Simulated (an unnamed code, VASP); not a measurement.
# B2Ru in two plane-wave programs, part 2 of 2

Wanted: the spread between two codes on one cell, functional and k mesh. The cell is taken from a series of runs on this material, whose earlier steps may have relaxed, scaled, displaced or heated it; both programs get it as it stands.

VASP 6.6.1 and the unnamed code.

So far: The structure; VASP: relaxation of cell and atoms, PBE.

## (3) the unnamed code: relaxation of cell and atoms, PBE

Level of this step: the unnamed code beside VASP: Kohn-Sham DFT, plane waves, PBE (unnamed code).

The unnamed code runs on its default PAW (the set named soft_2) files.

The same cell, functional, mesh and smearing now go to the unnamed code, which takes its cutoff from its data sets.

input.yaml

```yaml
crystal:
  lattice:
    - [2.865, 0.0, 0.0]
    - [0.0, 4.645, 0.0]
    - [0.0, 0.0, 4.045]
  atoms:
    - { symbol: B, position: [0.0, 0.809, 0.361] }
    - { symbol: B, position: [0.0, 0.191, 0.361] }
    - { symbol: B, position: [0.5, 0.309, 0.639] }
    - { symbol: B, position: [0.5, 0.691, 0.639] }
    - { symbol: Ru, position: [0.0, 0.0, 0.8492] }
    - { symbol: Ru, position: [0.5, 0.5, 0.1508] }
kpoints:
  mp_grid: { grid: [16, 10, 12] }
hamiltonian:
  xc: pbe
scf:
  occupations: { method: methfessel_paxton, width: 0.25 }
output:
  forces: true
  stress: true
  eigenvalues: true
relax:
  adjacent_minimum: "off"
  f_tol: 0.005
  max_steps: 60
  cell: { stress_tol: 0.03 }
```

Started as:

```sh
dft run input.yaml --threads 4 --pin off --max-ram 16384MiB --backend cpu --events-out ev --progress --plain --runs-dir out
```

Numbers of over 12 decimals in the logs are rounded to 6 here.

Output:

```text
Engine: dft, aarch64-unknown-linux-gnu
Pseudopotentials: kind: paw
Pseudopotential: B, paw, valence charge 3, recommended cutoff 420 eV (normal), B.paw
Pseudopotential: Ru, paw, valence charge 16, recommended cutoff 420 eV (normal), Ru.paw
Functional definition: PBE
  parameter kappa = 0.804
  parameter beta = 0.066725
  exchange = pbe_x(kappa = kappa, mu = beta*pi^2/3)
  correlation = pbe_c(beta = beta)
Crystal: 6 atoms, lattice volume = 53.831 Å³
Basis set: ecut = 420 eV, 1051 PW (Γ), exchange–correlation on 40×64×60 points (8 copies of the dense FFT grid, shifted against one another)
Bands: 28, of which v1, the nominal top of the filled ones, is band 22 counted from 1 (21 counted from 0)
Symmetry: 8 space group operations
Space group: Pmmn (ITA 59), of the structure as read, at distance tolerance 3.8e-5 Å
k-points: 378 of 1920
Non-local potential: B, projectors of the file, l = 0: 2, l = 1: 2, l = 2: 1
Non-local potential: Ru, projectors of the file, l = 0: 3, l = 1: 2, l = 2: 2, l = 3: 1
PAW form: soft (Blöchl's): semilocal exchange-correlation on the pseudo side does not see the compensation charge
PAW one-centre angular grid: B, 110 points (default); XC on 64 Gauss nodes
PAW one-centre angular grid: Ru, 590 points (default); XC on 64 Gauss nodes
Initial density: superposition of atomic densities (neutral atoms: chi_scale 0, normalization atom), corrected by the library's trained network
Initial wavefunctions: pseudopotential atomic-orbital guess
Functional: x = pbe(κ = 0.804, μ = 0.219515), c = pbe(β = 0.066725)
SCF iter   1: F=—  HF=-12382.742575 eV  |F-HF|=—  |Δ(HF+E_count)|=         —  Δρ=6.99e-3  dr2=9.90e-3  ethr=1.77e-3  ⟨swp⟩=5.3  Hψ=42533  notcnv=0
preconditioner: auto → Kerker (q_TF=auto, 2.638 Å⁻¹)  [metal: Δε(μ)=0.002 eV  Ē_g=8.307 eV  σ=0.250 eV  W_gap=0.01  n_scr=14 (ndim 8)  ℏωp=26.8 eV  f_vac=0.000  D(μ)=1.31/eV (n_scr^D=8)]
SCF iter   2: F=—  HF=-12382.741865 eV  |F-HF|=—  |Δ(HF+E_count)|=   7.10e-4  S|Δr|=    0.00e0  Δρ=3.52e-3  dr2=2.49e-3  ethr=2.25e-5  ⟨swp⟩=1.9  Hψ=16481  notcnv=0
SCF iter   3: F=—  HF=-12382.741813 eV  |F-HF|=—  |Δ(HF+E_count)|=   5.23e-5  S|Δr|=    0.00e0  Δρ=4.38e-4  dr2=5.12e-5  ethr=5.67e-6  ⟨swp⟩=2.5  Hψ=18401  notcnv=0
SCF iter   4: F=—  HF=-12382.741885 eV  |F-HF|=—  |Δ(HF+E_count)|=   7.20e-5  S|Δr|=    0.00e0  Δρ=7.58e-5  dr2=3.02e-6  ethr=1.16e-7  ⟨swp⟩=2.3  Hψ=16558  notcnv=0
SCF iter   5: F=—  HF=-12382.741885 eV  |F-HF|=—  |Δ(HF+E_count)|=   6.81e-8  S|Δr|=    0.00e0  Δρ=2.05e-5  dr2=1.57e-7  ethr=6.86e-9  ⟨swp⟩=2.5  Hψ=17134  notcnv=0
SCF iter   6: F=-12382.741885 eV  HF=-12382.741885 eV  |F-HF|=3.03e-9  |Δ(HF+E_count)|=   4.18e-9  S|Δr|=    0.00e0  Δρ=5.12e-6  dr2=1.34e-8  ethr=2.27e-10  ⟨swp⟩=5.7  Hψ=42225  notcnv=0
SCF 1 converged in 6 iterations: F = -12382.741885 eV  dr2 = 1.34e-8
  greatest PAW one-centre occupation: 0.998 electrons in one spin orbital (limit 2), on the Ru atom at site 5 (counted from 0), in its partial waves of l = 0
relax step   1: F+E_penalty+E_count = -12382.74188456 eV  Δ(F+E_penalty+E_count) = +0.000e0 eV  max|allowed force component| = 4.121e-1 eV/Å  Δτ_max = 0.0000 Å  P = +1.872 GPa  Ω = 53.831 Å³  (6 SCF iters, dr2 threshold 1.00e-7 eV, accepted)
[...]
relax step   2: F+E_penalty+E_count = -12382.75623538 eV  Δ(F+E_penalty+E_count) = -1.435e-2 eV  max|allowed force component| = 2.693e-1 eV/Å  Δτ_max = 0.0076 Å  P = -0.015 GPa  Ω = 54.201 Å³  energy of the carried Pulay correction = -4.946e-4 eV  (5 SCF iters, dr2 threshold 6.00e-7 eV, accepted)
[...]
relax step   4: F+E_penalty+E_count = -12382.76521369 eV  Δ(F+E_penalty+E_count) = -5.065e-4 eV  max|allowed force component| = 2.232e-2 eV/Å  Δτ_max = 0.0042 Å  P = -0.068 GPa  Ω = 54.237 Å³  energy of the carried Pulay correction = -5.419e-4 eV  (4 SCF iters, dr2 threshold 6.00e-7 eV, accepted)
[...]
relax step   5: F+E_penalty+E_count = -12382.76533440 eV  Δ(F+E_penalty+E_count) = -1.207e-4 eV  max|allowed force component| = 4.207e-3 eV/Å  Δτ_max = 0.0005 Å  P = -0.001 GPa  Ω = 54.212 Å³  energy of the carried Pulay correction = -5.095e-4 eV  (3 SCF iters, dr2 threshold 3.55e-7 eV, accepted)
[...]
relax step   6: F+E_penalty+E_count = -12382.76534143 eV  Δ(F+E_penalty+E_count) = -7.031e-6 eV  max|allowed force component| = 3.059e-4 eV/Å  Δτ_max = 0.0002 Å  P = +0.005 GPa  Ω = 54.209 Å³  energy of the carried Pulay correction = -5.056e-4 eV  (4 SCF iters, dr2 threshold 6.55e-9 eV, accepted)
[...]
relax step   7: F+E_penalty+E_count = -12382.76585636 eV  Δ(F+E_penalty+E_count) = -5.149e-4 eV  max|allowed force component| = 3.650e-4 eV/Å  Δτ_max = 0.0000 Å  P = +0.009 GPa  Ω = 54.209 Å³  stress off target by 1.70e-2 GPa  SCF on the basis re-selected at this cell (its energy is not comparable with the rows above)  (5 SCF iters)
basis re-selected at this cell: Δ(F+E_penalty+E_count) = -5.149e-4 eV, ΔP = +0.004 GPa vs the last step (what re-selecting the basis moved, of the pressure what is left beyond the Pulay correction that the steps carried, after the strain that the cell walked since its last selection, with what the two solves' SCF thresholds leave and, on support functions, any second-order correction that the steps lacked; it is no m [...]
SCF converged after 5 iterations
Stability not checked: this state was not tested for a lower state beside it, because cold or Methfessel-Paxton smearing, or corrected tetrahedra, fill the levels in a way that the test cannot read (fill_not_monotonic; see scf.lower_state_search)
Free energy (F): -12382.765856 eV
Harris-Foulkes:  -12382.765856 eV  (|F-HF|=3.64e-12)
Internal energy: -12382.770100 eV  (E = F + TS)
E sigma→0 (E₀):  -12382.766917 eV
Entropy (-TS):   0.004243 eV (0.707 meV/atom)
Fermi energy:    17.527821 eV
--- Per-component energies (eV) ---
  E_band       = -196.954948
  E_kinetic    = 1223.299561
  E_local      = -3417.558365  (includes V_loc(G=0)·N_el)
  E_nonlocal   = 730.500494
  E_hartree    = 1176.584700
  E_xc         = -511.253759
  E_vxc        = -633.384668  (∫ρ·V_xc dr)
  E_paw        = -7235.297376  (= ΣΔE_a)
  E_vpaw       = -452.980945  (= ΣTr[D̂ρ^β])
  E_aug_tail   = -0.000406  (compensation charges beyond the density's cutoff)
  E_ewald      = -4349.044947
  E_smearing   = 0.004243  (= −TS)
  E_closure    = 0.000000  (closes the sum)
  Σ components = -12382.765856   (vs F -12382.765856, Δ=0.00e0)
--- Forces (eV/Å), atoms counted from 1 ---
  atom   1  B      0.00000000     0.00026725     0.00036501
  atom   2  B     -0.00000000    -0.00026725     0.00036501
  atom   3  B      0.00000000     0.00026725    -0.00036501
  atom   4  B     -0.00000000    -0.00026725    -0.00036501
  atom   5  Ru     0.00000000    -0.00000000    -0.00001226
  atom   6  Ru    -0.00000000     0.00000000     0.00001226
  max |Σ_I F_I| component: 1.73e-18 eV/Å
--- Stress (GPa, compression-positive) ---
       -0.000629       0.000000       0.000000
        0.000000       0.017044       0.000000
        0.000000       0.000000       0.009780
  P = ⅓ Tr σ = 0.0087 GPa (0.087 kbar)
--- Band table (eV; the first three rows and the last of 378) ---
  k-point 0: bands = [... 18 lower, 14.5206, 15.3782, 15.7469, 16.3528, 17.5444, 19.2770, 21.5038, 21.6200, ... 2 higher]
  k-point 1: bands = [... 18 lower, 14.4735, 15.4449, 15.7680, 16.2939, 17.6952, 19.2020, 21.4775, 21.6110, ... 2 higher]
  k-point 2: bands = [... 18 lower, 14.2973, 15.5184, 15.7821, 16.1252, 18.1181, 18.8677, 21.1505, 21.5881, ... 2 higher]
  k-point 377: bands = [... 18 lower, 14.3890, 14.3890, 15.0449, 15.0449, 18.3961, 18.3961, 18.5715, 18.5715, ... 2 higher]
--- Relaxed structure (6 steps of the walk, 6 accepted, 1 SCFs on fresh bases) ---
  F+E_penalty+E_count = -12382.76585636 eV   max|allowed force component| = 3.650e-4 eV/Å   (the final SCF, on the basis selected at the relaxed cell)
  cell:  # Å, volume = 54.2094 Å³
    - [2.874353, 0.0, 0.0]
    - [0.0, 4.654269, 0.0]
    - [0.0, 0.0, 4.052129]
  atoms:
    - { symbol: B, position: [0.0, 0.804372, 0.363596] }
    - { symbol: B, position: [0.0, 0.195628, 0.363596] }
    - { symbol: B, position: [0.500000, 0.304372, 0.636404] }
    - { symbol: B, position: [0.500000, 0.695628, 0.636404] }
    - { symbol: Ru, position: [0.0, 0, 0.847972] }
    - { symbol: Ru, position: [0.500000, 0.5, 0.152028] }
```

It took 40 s on 4 threads of Arm Neoverse V2, shared host; peak memory 0.71 GiB.

## (4) Differences

Known differences besides the potentials themselves: the data sets hold 44 valence electrons in the unnamed code (on its default PAW (the set named soft_2) files) and 40 in VASP; the cutoff is 420 eV in the unnamed code and 500 eV in VASP; the unnamed code adds a Pulay correction to the stress that steers its cell, VASP none. Total energies have different zeros and are not compared.

The two programs side by side:

| quantity | unnamed code | VASP | difference |
| --- | --- | --- | --- |
| volume (Å³) | 54.21 | 54.22 | -0.03 % |
| edge a after relaxation, in the typed setting (Å) | 2.874 | 2.875 | -0.01 % |
| edge b after relaxation, in the typed setting (Å) | 4.654 | 4.655 | -0.02 % |
| edge c after relaxation, in the typed setting (Å) | 4.052 | 4.052 | +0.00 % |

## (5) Results

```json
{
 "difference in volume (relaxation of cell and atoms, PBE)": "-0.025 %"
}
```

The difference in volume is -0.025 % (relaxation of cell and atoms, PBE), within the 1.2 % picked in this series as the mark of a large difference, as far as the stopping tolerances let one tell. The data sets hold unlike numbers of valence electrons (44 in the unnamed code and 40 in VASP), so part of the differences may come from the potentials. How closely two codes agree says nothing of how well the functional describes the real material.

[Lines on the potential files, build, host, timing and source positions are cut from VASP's logs without a mark.]

[Logs are printed without paths, hosts, clocks, repeated set-up lines and the standing remarks that a program may print on its own settings, such as how far it seeks lower states.]

[Hosts, paths, dates, database ids (printed as entryN), source tags and the programs' standing remarks are cut or masked in the printed files.]

[VASP runs that did not converge can be left out without a line of their own.]
